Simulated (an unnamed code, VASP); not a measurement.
# Sn3Ge29 (Ge0.894Sn0.106, diamond-type): VASP beside the unnamed code

One calculation is typed for both programs; each brings its own data sets. How far apart do they land? The cell is invented: As first built, before any earlier steps moved the atoms or strained the cell (in the runner's words): 1x2x2 conventional cells of the Ge type (32 atoms: 29 Ge, 3 Sn); Ge/Sn share their sites, one random draw; start lattice by linear mixing of the end members' cells; atoms moved at random by 0.02 A. It may not be a known or stable phase. Of the first pair: The structure shown is the start of the unnamed-code relaxation below; VASP solves that cell, so the two are compared at the walk's first step.

Program: the unnamed code. Level of theory: plane waves, with VASP 6.6.1 beside it; PBE. Results are calculated unless marked as measured.

### 1. The structure

The cell holds 32 atoms: 29 Ge and 3 Sn. Cell: a = 5.744 Å, b = 11.487 Å, c = 11.487 Å, α = 90.0°, β = 90.0°, γ = 90.0°. It derives from Ge (Ge type, space group 227), repeated 1×2×2. As first built, before any earlier steps moved the atoms or strained the cell (in the runner's words): 1x2x2 conventional cells of the Ge type (32 atoms: 29 Ge, 3 Sn); Ge/Sn share their sites, one random draw; start lattice by linear mixing of the end members' cells; atoms moved at random by 0.02 A.

### 2. The unnamed code: relaxation, PBE

The unnamed code runs on its default PAW (the set named soft_2) files.

The two programs are compared at the cell with which this relaxation starts, whose forces are those of its first step.

File input.yaml:

```yaml
crystal:
  lattice:
    - [5.74356, 0.0, 0.0]
    - [0.0, 11.48712, 0.0]
    - [0.0, 0.0, 11.48712]
  atoms:
    - { symbol: Ge, position: [0.99559, 0.00047, 0.25027] }
    - { symbol: Ge, position: [0.24935, 0.37062, 0.12406] }
    - { symbol: Ge, position: [0.99983, 0.2502, 0.99734] }
    - { symbol: Ge, position: [0.24834, 0.1233, 0.37359] }
    - { symbol: Ge, position: [0.50369, 0.99859, 0.99994] }
    - { symbol: Ge, position: [0.75308, 0.12398, 0.12481] }
    - { symbol: Ge, position: [0.00038, 0.00011, 0.74787] }
    - { symbol: Ge, position: [0.25027, 0.37737, 0.62231] }
    - { symbol: Ge, position: [0.00299, 0.25021, 0.49888] }
    - { symbol: Ge, position: [0.25697, 0.12633, 0.87291] }
    - { symbol: Ge, position: [0.50026, 0.001, 0.49967] }
    - { symbol: Ge, position: [0.75238, 0.37488, 0.87616] }
    - { symbol: Ge, position: [0.50501, 0.24882, 0.75035] }
    - { symbol: Ge, position: [0.74839, 0.12522, 0.62293] }
    - { symbol: Ge, position: [0.99798, 0.49966, 0.25156] }
    - { symbol: Ge, position: [0.25399, 0.8727, 0.12362] }
    - { symbol: Ge, position: [0.00225, 0.74653, 0.99919] }
    - { symbol: Ge, position: [0.24966, 0.62719, 0.3762] }
    - { symbol: Ge, position: [0.49886, 0.49936, 0.99956] }
    - { symbol: Ge, position: [0.75531, 0.87425, 0.37447] }
    - { symbol: Ge, position: [0.50123, 0.74979, 0.24966] }
    - { symbol: Ge, position: [0.74612, 0.62498, 0.12423] }
    - { symbol: Ge, position: [0.00406, 0.50114, 0.74996] }
    - { symbol: Ge, position: [0.00233, 0.74941, 0.50183] }
    - { symbol: Ge, position: [0.24998, 0.62602, 0.87275] }
    - { symbol: Ge, position: [0.50121, 0.49706, 0.49646] }
    - { symbol: Ge, position: [0.74894, 0.87343, 0.87529] }
    - { symbol: Ge, position: [0.50782, 0.74855, 0.74891] }
    - { symbol: Ge, position: [0.75072, 0.62586, 0.62469] }
    - { symbol: Sn, position: [0.74928, 0.37622, 0.37591] }
    - { symbol: Sn, position: [0.4964, 0.24986, 0.25006] }
    - { symbol: Sn, position: [0.24633, 0.87545, 0.62351] }
kpoints:
  mp_grid: { grid: [3, 2, 2], shift: [0.0, 0.5, 0.5] }
hamiltonian:
  xc: pbe
scf:
  occupations: { method: fermi_dirac, width: 0.01 }
output:
  forces: true
  stress: true
relax:
  f_tol: 0.02
  max_steps: 45
  cell: { stress_tol: 0.1 }
```

Run with:

```bash
dft run input.yaml --threads 8 --pin off --max-ram 15360MiB --backend cpu --events-out ev --progress --plain --runs-dir out
```

Numbers of over 12 decimals in the logs are rounded to 6 here.

Log:

```text
The last accepted step is kept in <dir> (removed where the run ends without a failure and the disk answers)
Engine: dft, aarch64-unknown-linux-gnu
Pseudopotentials: kind: paw
Pseudopotential: Ge, paw, valence charge 14, recommended cutoff 420 eV (normal), Ge.paw
Pseudopotential: Sn, paw, valence charge 14, recommended cutoff 420 eV (normal), Sn.paw
Functional definition: PBE
  parameter kappa = 0.804
  parameter beta = 0.066725
  exchange = pbe_x(kappa = kappa, mu = beta*pi^2/3)
  correlation = pbe_c(beta = beta)
Crystal: 32 atoms, lattice volume = 757.885 Å³
Basis set: ecut = 420 eV, 14755 PW (Γ), exchange–correlation on 80×160×160 points (8 copies of the dense FFT grid, shifted against one another)
Bands: 269, of which v1, the nominal top of the filled ones, is band 224 counted from 1 (223 counted from 0)
Symmetry: 1 space group operations
Space group: P1 (ITA 1), of the structure as read, at distance tolerance 9.1e-5 Å
k-points: 6 of 12 (time reversal used)
Non-local potential: Ge, projectors of the file, l = 0: 2, l = 1: 2, l = 2: 3, l = 3: 1
Non-local potential: Sn, projectors of the file, l = 0: 2, l = 1: 2, l = 2: 2, l = 3: 2
PAW form: soft (Blöchl's): semilocal exchange-correlation on the pseudo side does not see the compensation charge
PAW one-centre angular grid: Ge, 590 points (default); XC on 64 Gauss nodes
PAW one-centre angular grid: Sn, 590 points (default); XC on 64 Gauss nodes
Initial density: superposition of atomic densities (neutral atoms: chi_scale 0, normalization atom), corrected by the library's trained network
Initial wavefunctions: pseudopotential atomic-orbital guess
Functional: x = pbe(κ = 0.804, μ = 0.219515), c = pbe(β = 0.066725)
SCF iter   1: F=—  HF=-142624.586838 eV  |F-HF|=—  |Δ(HF+E_count)|=         —  Δρ=1.25e-3  dr2=1.87e-2  ethr=1.77e-3  ⟨swp⟩=6.0  Hψ=5912  notcnv=0  defer=3
preconditioner: auto → Resta (q_TF=auto, 2.499 Å⁻¹)  ε∞=2.7  [insulator: Δε(μ)=0.344 eV  Ē_g=22.105 eV  σ=0.010 eV  W_gap=1.00  n_scr=192 (ndim 8)  ℏωp=28.5 eV  f_vac=0.077  D(μ)=0.00/eV (n_scr^D=0)  ε∞_Penn≈2.7]
SCF iter   2: F=—  HF=-142624.572044 eV  |F-HF|=—  |Δ(HF+E_count)|=   1.48e-2  Δρ=8.46e-4  dr2=5.28e-3  ethr=4.17e-6  ⟨swp⟩=2.0  Hψ=3257  notcnv=0  defer=217
SCF iter   3: F=—  HF=-142624.571962 eV  |F-HF|=—  |Δ(HF+E_count)|=   8.28e-5  Δρ=3.94e-4  dr2=1.53e-3  ethr=1.18e-6  ⟨swp⟩=2.0  Hψ=2794  notcnv=0  defer=217
SCF iter   4: F=—  HF=-142624.572894 eV  |F-HF|=—  |Δ(HF+E_count)|=   9.33e-4  Δρ=1.18e-4  dr2=1.79e-4  ethr=3.41e-7  ⟨swp⟩=2.0  Hψ=1834  notcnv=0  defer=217
SCF iter   5: F=—  HF=-142624.573038 eV  |F-HF|=—  |Δ(HF+E_count)|=   1.43e-4  Δρ=5.40e-5  dr2=8.65e-5  ethr=3.99e-8  ⟨swp⟩=2.0  Hψ=2741  notcnv=0  defer=217
SCF iter   6: F=—  HF=-142624.573885 eV  |F-HF|=—  |Δ(HF+E_count)|=   8.47e-4  Δρ=2.82e-5  dr2=1.03e-5  ethr=1.93e-8  ⟨swp⟩=2.0  Hψ=1643  notcnv=0  defer=217
SCF iter   7: F=—  HF=-142624.573894 eV  |F-HF|=—  |Δ(HF+E_count)|=   8.44e-6  Δρ=9.55e-6  dr2=7.12e-7  ethr=2.29e-9  ⟨swp⟩=2.0  Hψ=2741  notcnv=0  defer=217
SCF iter   8: F=—  HF=-142624.573894 eV  |F-HF|=—  |Δ(HF+E_count)|=   1.38e-7  Δρ=3.60e-6  dr2=6.42e-8  ethr=2.23e-11  ⟨swp⟩=3.0  Hψ=4863  notcnv=0
SCF iter   9: F=-142624.573894 eV  HF=-142624.573894 eV  |F-HF|=3.32e-9  |Δ(HF+E_count)|=   2.56e-9  Δρ=1.29e-6  dr2=5.77e-9  ethr=1.43e-11  ⟨swp⟩=3.7  Hψ=4367  notcnv=0
SCF 1 converged in 9 iterations: F = -142624.573894 eV  dr2 = 5.77e-9
  greatest PAW one-centre occupation: 0.998 electrons in one spin orbital (limit 2), on the Ge atom at site 25 (counted from 0), in its partial waves of l = 2
relax step   1: F+E_penalty+E_count = -142624.57389367 eV  Δ(F+E_penalty+E_count) = +0.000e0 eV  max|allowed force component| = 1.676e0 eV/Å  Δτ_max = 0.0000 Å  P = +4.157 GPa  Ω = 757.885 Å³  (9 SCF iters, dr2 threshold 1.00e-7 eV, accepted)
[...]
relax step   4: F+E_penalty+E_count = -142626.41499161 eV  Δ(F+E_penalty+E_count) = -3.679e-3 eV  max|allowed force component| = 8.763e-3 eV/Å  Δτ_max = 0.0162 Å  P = +0.004 GPa  Ω = 798.745 Å³  energy of the carried Pulay correction = -7.139e-3 eV  (6 SCF iters, dr2 threshold 1.98e-7 eV, accepted)
[...]
relax step   5: F+E_penalty+E_count = -142626.42247834 eV  Δ(F+E_penalty+E_count) = -7.487e-3 eV  max|allowed force component| = 8.715e-3 eV/Å  Δτ_max = 0.0000 Å  P = +0.008 GPa  Ω = 798.745 Å³  stress off target by 5.50e-2 GPa  SCF on the basis re-selected at this cell (its energy is not comparable with the rows above)  (9 SCF iters)
basis re-selected at this cell: Δ(F+E_penalty+E_count) = -7.487e-3 eV, ΔP = +0.004 GPa vs the last step (what re-selecting the basis moved, of the pressure what is left beyond the Pulay correction that the steps carried, after the strain that the cell walked since its last selection, with what the two solves' SCF thresholds leave and, on support functions, any second-order correction that the steps lacked; it is no m [...]
SCF converged after 9 iterations
Free energy (F): -142626.422478 eV
Harris-Foulkes:  -142626.422478 eV  (|F-HF|=5.53e-10)
Internal energy: -142626.422474 eV  (E = F + TS)
E sigma→0 (E₀):  -142626.422476 eV
Entropy (-TS):   -0.000004 eV (-0.000 meV/atom)
Fermi energy:    7.874408 eV
--- Per-component energies (eV) ---
  E_band       = -4965.794133
  E_kinetic    = 3774.342176
  E_local      = -76690.846745  (includes V_loc(G=0)·N_el)
  E_nonlocal   = 12028.745867
  E_hartree    = 34101.510931
  E_xc         = -3327.658484
  E_vxc        = -2146.647258  (∫ρ·V_xc dr)
  E_paw        = -70982.341262  (= ΣΔE_a)
  E_vpaw       = -10134.411335  (= ΣTr[D̂ρ^β])
  E_aug_tail   = 0.008732  (compensation charges beyond the density's cutoff)
  E_ewald      = -41530.183689
  E_smearing   = -0.000004  (= −TS)
  E_closure    = 0.000000  (closes the sum)
  Σ components = -142626.422478   (vs F -142626.422478, Δ=0.00e0)
--- Forces (eV/Å), atoms counted from 1 ---
  atom   1  Ge     0.00226741     0.00086711     0.00003467
  atom   2  Ge     0.00113709    -0.00535659    -0.00306995
  atom   3  Ge     0.00257837     0.00215932     0.00168908
  atom   4  Ge    -0.00280915    -0.00297700    -0.00420757
  atom   5  Ge     0.00485317     0.00539126    -0.00141891
  atom   6  Ge     0.00000474    -0.00771238    -0.00202314
  atom   7  Ge     0.00834865     0.00765982    -0.00141255
  atom   8  Ge     0.00224973     0.00684700     0.00246751
  atom   9  Ge    -0.00484078    -0.00127097    -0.00045460
  atom  10  Ge    -0.00843155    -0.00406148     0.00118897
  atom  11  Ge     0.00132171     0.00381739     0.00110447
  atom  12  Ge     0.00224584    -0.00347133    -0.00397911
  atom  13  Ge     0.00262985     0.00019515    -0.00092670
  atom  14  Ge     0.00035262     0.00332677     0.00069705
  atom  15  Ge    -0.00743779     0.00192062     0.00049352
  atom  16  Ge    -0.00454400    -0.00040018    -0.00067539
  atom  17  Ge     0.00238920    -0.00156442    -0.00075330
  atom  18  Ge     0.00516404    -0.00060089     0.00767908
  atom  19  Ge    -0.00056405     0.00381531    -0.00064665
  atom  20  Ge    -0.00043093     0.00364550    -0.00653612
  atom  21  Ge     0.00078406    -0.00589107     0.00377144
  atom  22  Ge     0.00274484     0.00053989     0.00171365
  atom  23  Ge     0.00071149     0.00871489     0.00115325
  atom  24  Ge     0.00229349    -0.00037274     0.00436457
  atom  25  Ge    -0.00757624    -0.00673496     0.00108833
  atom  26  Ge    -0.00143088     0.00620525    -0.00208165
  atom  27  Ge    -0.00777536    -0.00668683    -0.00030032
  atom  28  Ge     0.00288989     0.00136795     0.00686497
  atom  29  Ge     0.00863986    -0.00281577     0.00218055
  atom  30  Sn    -0.00564076    -0.00358820    -0.00308136
  atom  31  Sn     0.00114918     0.00280035     0.00146558
  atom  32  Sn    -0.00327255    -0.00576976    -0.00638980
  max |Σ_I F_I| component: 1.17e-6 eV/Å
--- Stress (GPa, compression-positive) ---
        0.008833       0.014737       0.036143
        0.014737       0.005782       0.016699
        0.036143       0.016699       0.008878
  P = ⅓ Tr σ = 0.0078 GPa (0.078 kbar)
--- Relaxed structure (4 steps of the walk, 4 accepted, 1 SCFs on fresh bases) ---
  F+E_penalty+E_count = -142626.42247834 eV   max|allowed force component| = 8.715e-3 eV/Å   (the final SCF, on the basis selected at the relaxed cell)
  cell:  # Å, volume = 798.7452 Å³
    - [5.840637, -0.00244043, -0.00336518]
    - [-0.00488085, 11.692514, -0.00695801]
    - [-0.00673036, -0.00695801, 11.696086]
  atoms:
    - { symbol: Ge, position: [1.001566, -0.00519142, 0.248640] }
    - { symbol: Ge, position: [0.238881, 0.381480, 0.114279] }
    - { symbol: Ge, position: [0.999133, 0.250740, 0.995493] }
    - { symbol: Ge, position: [0.240546, 0.116592, 0.379235] }
    - { symbol: Ge, position: [0.500259, 0.997001, 0.997917] }
    - { symbol: Ge, position: [0.763612, 0.117228, 0.116845] }
    - { symbol: Ge, position: [-0.011361, 0.00461519, 0.756769] }
    - { symbol: Ge, position: [0.252319, 0.374238, 0.629170] }
    - { symbol: Ge, position: [0.014999, 0.243570, 0.509551] }
    - { symbol: Ge, position: [0.252745, 0.126583, 0.875388] }
    - { symbol: Ge, position: [0.514997, 0.00244622, 0.495265] }
    - { symbol: Ge, position: [0.748928, 0.374670, 0.873541] }
    - { symbol: Ge, position: [0.500935, 0.250784, 0.750401] }
    - { symbol: Ge, position: [0.749478, 0.126228, 0.627663] }
    - { symbol: Ge, position: [1.012129, 0.508606, 0.241567] }
    - { symbol: Ge, position: [0.253340, 0.873881, 0.124310] }
    - { symbol: Ge, position: [0.00349574, 0.750771, 0.999238] }
    - { symbol: Ge, position: [0.251457, 0.627503, 0.371929] }
    - { symbol: Ge, position: [0.502133, 0.500778, 0.996976] }
    - { symbol: Ge, position: [0.749051, 0.873519, 0.370541] }
    - { symbol: Ge, position: [0.500683, 0.750887, 0.248176] }
    - { symbol: Ge, position: [0.749450, 0.627823, 0.122168] }
    - { symbol: Ge, position: [0.000350564, 0.498518, 0.750090] }
    - { symbol: Ge, position: [-0.014277, 0.744016, 0.493025] }
    - { symbol: Ge, position: [0.252023, 0.624060, 0.874884] }
    - { symbol: Ge, position: [0.485344, 0.506152, 0.506968] }
    - { symbol: Ge, position: [0.751362, 0.873860, 0.877439] }
    - { symbol: Ge, position: [0.513628, 0.744650, 0.756225] }
    - { symbol: Ge, position: [0.748926, 0.623365, 0.626764] }
    - { symbol: Sn, position: [0.764278, 0.380759, 0.380703] }
    - { symbol: Sn, position: [0.488453, 0.244932, 0.242372] }
    - { symbol: Sn, position: [0.250137, 0.873494, 0.625418] }
```

Wall time 1.9 min (8 threads of Arm Neoverse V2, shared host); peak memory 5.6 GiB.

### 3. VASP: single point, PBE, start cell, pair 1

The same cell, functional, mesh and smearing now go to VASP, with its own data sets.

Lines of VASP's logs that name or quote its potential files are left out.

File INCAR:

```
SYSTEM = Sn3Ge29
PREC = Accurate
ENCUT = 410
EDIFF = 1E-06
NELM = 120
ISMEAR = -1
SIGMA = 0.01
LREAL = Auto
ALGO = Normal
GGA = PE
NBANDS = 260
LORBIT = 11
LWAVE = .FALSE.
LCHARG = .FALSE.
ISIF = 2
ISYM = 0
LASPH = .TRUE.
GGA_COMPAT = .FALSE.
EFERMI = MIDGAP
KPAR = 4
```

File POSCAR:

```
Sn3Ge29
1.0
    5.7435600000      0.0000000000      0.0000000000
    0.0000000000     11.4871200000      0.0000000000
    0.0000000000      0.0000000000     11.4871200000
Ge Sn
29 3
Direct
    0.9955846200      0.0004700917      0.2502716085
    0.2493575413      0.3706237943      0.1240606871
    0.9998328563      0.2502019653      0.9973431112
    0.2483477147      0.1233033171      0.3735923365
    0.5036945727      0.9985879838      0.9999373211
    0.7530869356      0.1239823385      0.1248093517
    0.0003830377      0.0001131702      0.7478723997
    0.2502629031      0.3773704810      0.6223143834
    0.0029946584      0.2502106707      0.4988804853
    0.2569660629      0.1263327971      0.8729080918
    0.5002646442      0.0010011213      0.4996726769
    0.7523730926      0.3748807360      0.8761639123
    0.5050177938      0.2488178064      0.7503534393
    0.7483860184      0.1252185056      0.6229324670
    0.9979873110      0.4996639715      0.2515600081
    0.2539888153      0.8726991622      0.1236167116
    0.0022459938      0.7465317678      0.9991886565
    0.2496535250      0.6271894087      0.3762039571
    0.4988543691      0.4993592824      0.9995629888
    0.7553155186      0.8742487238      0.3744715821
    0.5012222385      0.7497875882      0.2496622304
    0.7461226138      0.6249782365      0.1242260897
    0.0040567174      0.5011438899      0.7499616962
    0.0023330478      0.7494132559      0.5018316166
    0.2499843303      0.6260228848      0.8727513946
    0.5012048277      0.4970610562      0.4964603835
    0.7489431642      0.8734304160      0.8752933721
    0.5078209334      0.7485514211      0.7489083426
    0.7507190662      0.6258574821      0.6246909582
    0.7492739695      0.3762213679      0.3759079735
    0.4963994456      0.2498624546      0.2500626789
    0.2463280613      0.8754500693      0.6235070235
```

File KPOINTS:

```
Points of the shifted mesh
12
Reciprocal
 0.0000000000  0.2500000000  0.2500000000 1
 0.0000000000  0.2500000000  0.7500000000 1
 0.0000000000  0.7500000000  0.2500000000 1
 0.0000000000  0.7500000000  0.7500000000 1
 0.3333333333  0.2500000000  0.2500000000 1
 0.3333333333  0.2500000000  0.7500000000 1
 0.3333333333  0.7500000000  0.2500000000 1
 0.3333333333  0.7500000000  0.7500000000 1
 0.6666666667  0.2500000000  0.2500000000 1
 0.6666666667  0.2500000000  0.7500000000 1
 0.6666666667  0.7500000000  0.2500000000 1
 0.6666666667  0.7500000000  0.7500000000 1
```

Potentials, in the order of the species: Ge_d and Sn_d (PBE family, release 64).

Run with:

```bash
mpirun -np 4 vasp_std
```

Log:

```text
[banner, memory and clock lines left out]
running    4 mpi-ranks, on    1 nodes
[...]
LDA part: xc-table for (Slater+PW92), standard interpolation
 POSCAR, INCAR and KPOINTS ok, starting setup
[...]
entering main loop
       N       E                     dE             d eps       ncg     rms          rms(c)
DAV:   1     0.713772445175E+04    0.71377E+04   -0.15652E+05  6752   0.410E+03
DAV:   2     0.159929251119E+04   -0.55384E+04   -0.53623E+04  6240   0.102E+03
DAV:   3     0.105062093568E+03   -0.14942E+04   -0.14238E+04  6364   0.295E+02
DAV:   4    -0.125293187651E+03   -0.23036E+03   -0.21771E+03  6972   0.117E+02
[...]
DAV:  14    -0.139985797561E+03   -0.14377E-04   -0.12763E-04  7048   0.102E-01    0.431E-03
DAV:  15    -0.139985800091E+03   -0.25302E-05   -0.27198E-05  5632   0.461E-02    0.338E-03
DAV:  16    -0.139985800839E+03   -0.74721E-06   -0.64366E-06  5648   0.408E-02
   1 F= -.13998580E+03 E0= -.13998580E+03  d E =-.469128E-08
```

Hardware: 4 MPI ranks of AMD EPYC 9R45 (Zen 5), shared host.

OUTCAR, selected parts (step 3):

```text
  Total       17.8764292     18.1199292     17.9790447      0.6809081      1.2729188     -0.5177101
  in kB       37.7909560     38.3057174     38.0078862      1.4394468      2.6909636     -1.0944444
  external PRESSURE =      38.0348532 kB  Pullay stress =       0.0000000 kB

 POSITION                                       TOTAL-FORCE (eV/Angst)
 -----------------------------------------------------------------------------------
      5.71820      0.00540      2.87490         0.425175     -0.355202     -0.221866
      1.43220      4.25740      1.42510        -1.082170      1.411593     -0.948633
      5.74260      2.87410     11.45660         0.140732     -0.265926      0.100095
      1.42640      1.41640      4.29150        -0.787494     -0.803453      0.900834
      2.89300     11.47090     11.48640        -0.093744      0.065547     -0.055422
      4.32540      1.42420      1.43370         0.564192     -0.575638     -0.880712
      0.00220      0.00130      8.59090        -1.008147      0.958959      1.164713
      1.43740      4.33490      7.14860         0.152435     -0.354771      0.388816
      0.01720      2.87420      5.73070         0.734102     -0.877081      0.917502
      1.47590      1.45120     10.02720        -0.323286     -0.263579      0.177461
      2.87330      0.01150      5.73980         0.786210      0.552683     -0.972774
      4.32130      4.30630     10.06460        -0.062597      0.143790     -0.254765
      2.90060      2.85820      8.61940        -0.100759      0.452654     -0.324430
      4.29840      1.43840      7.15570         0.261989      0.085010      0.113534
[...]
-----------------------------------------------------------------------------------
    total drift:                                0.012036     -0.003122     -0.013096

  FREE ENERGIE OF THE ION-ELECTRON SYSTEM (eV)
  ---------------------------------------------------
  free  energy   TOTEN  =      -139.9858008386 eV

  energy  without entropy=     -139.9858008339  energy(sigma->0) =     -139.98580084

[... 3 further parts left out ...]
[key lines of the parts left out:]
E-fermi :   5.2210
```

The run ends at a pressure of 3.80 GPa, with forces up to 2.5 eV/Å.

### 4. Side by side

Known differences besides the potentials themselves: the cutoff is 420 eV in the unnamed code and 410 eV in VASP (PREC = Accurate, projectors in real space). Total energies have different zeros and are not compared.

Forces on 7 of the 32 atoms, those with the largest forces and the largest differences (eV/Å; atoms numbered as in POSCAR):

```
atom         unnamed x, y, z            VASP x, y, z
 Ge2   -1.083, 1.413, -0.949   -1.082, 1.412, -0.949
 Ge7    -1.010, 0.961, 1.168    -1.008, 0.959, 1.165
Ge15    1.126, 1.037, -1.204    1.122, 1.035, -1.200
Ge24  -1.089, -0.897, -1.125  -1.087, -0.897, -1.121
Ge26    -1.112, 1.676, 1.447    -1.109, 1.673, 1.446
Sn30     1.344, 0.423, 0.686     1.348, 0.426, 0.688
Sn31  -0.622, -1.313, -1.036  -0.624, -1.315, -1.039
```

The forces differ by 1.8 meV/Å r.m.s., which is 0.3 % of the r.m.s. force of 0.628 eV/Å (both taken over all components).

### 5. The unnamed code: relaxation, PBE

This run makes the geometry at which the two programs are then compared. The cell compared in this pair holds 798.75 Å³, against 757.89 Å³ for the pair before.

The structure compared here is the end of the unnamed-code relaxation.

This is the run of step 2 again, met here at its other cell.

(Continued in part 2 of 2.)

[Lines on the potential files, build, host, timing and source positions are cut from VASP's logs without a mark.]

[Logs are printed without paths, hosts, clocks, repeated set-up lines and the standing remarks that a program may print on its own settings, such as how far it seeks lower states.]

[Hosts, paths, dates, database ids (printed as entryN), source tags and the programs' standing remarks are cut or masked in the printed files.]

[VASP runs that did not converge can be left out without a line of their own.]
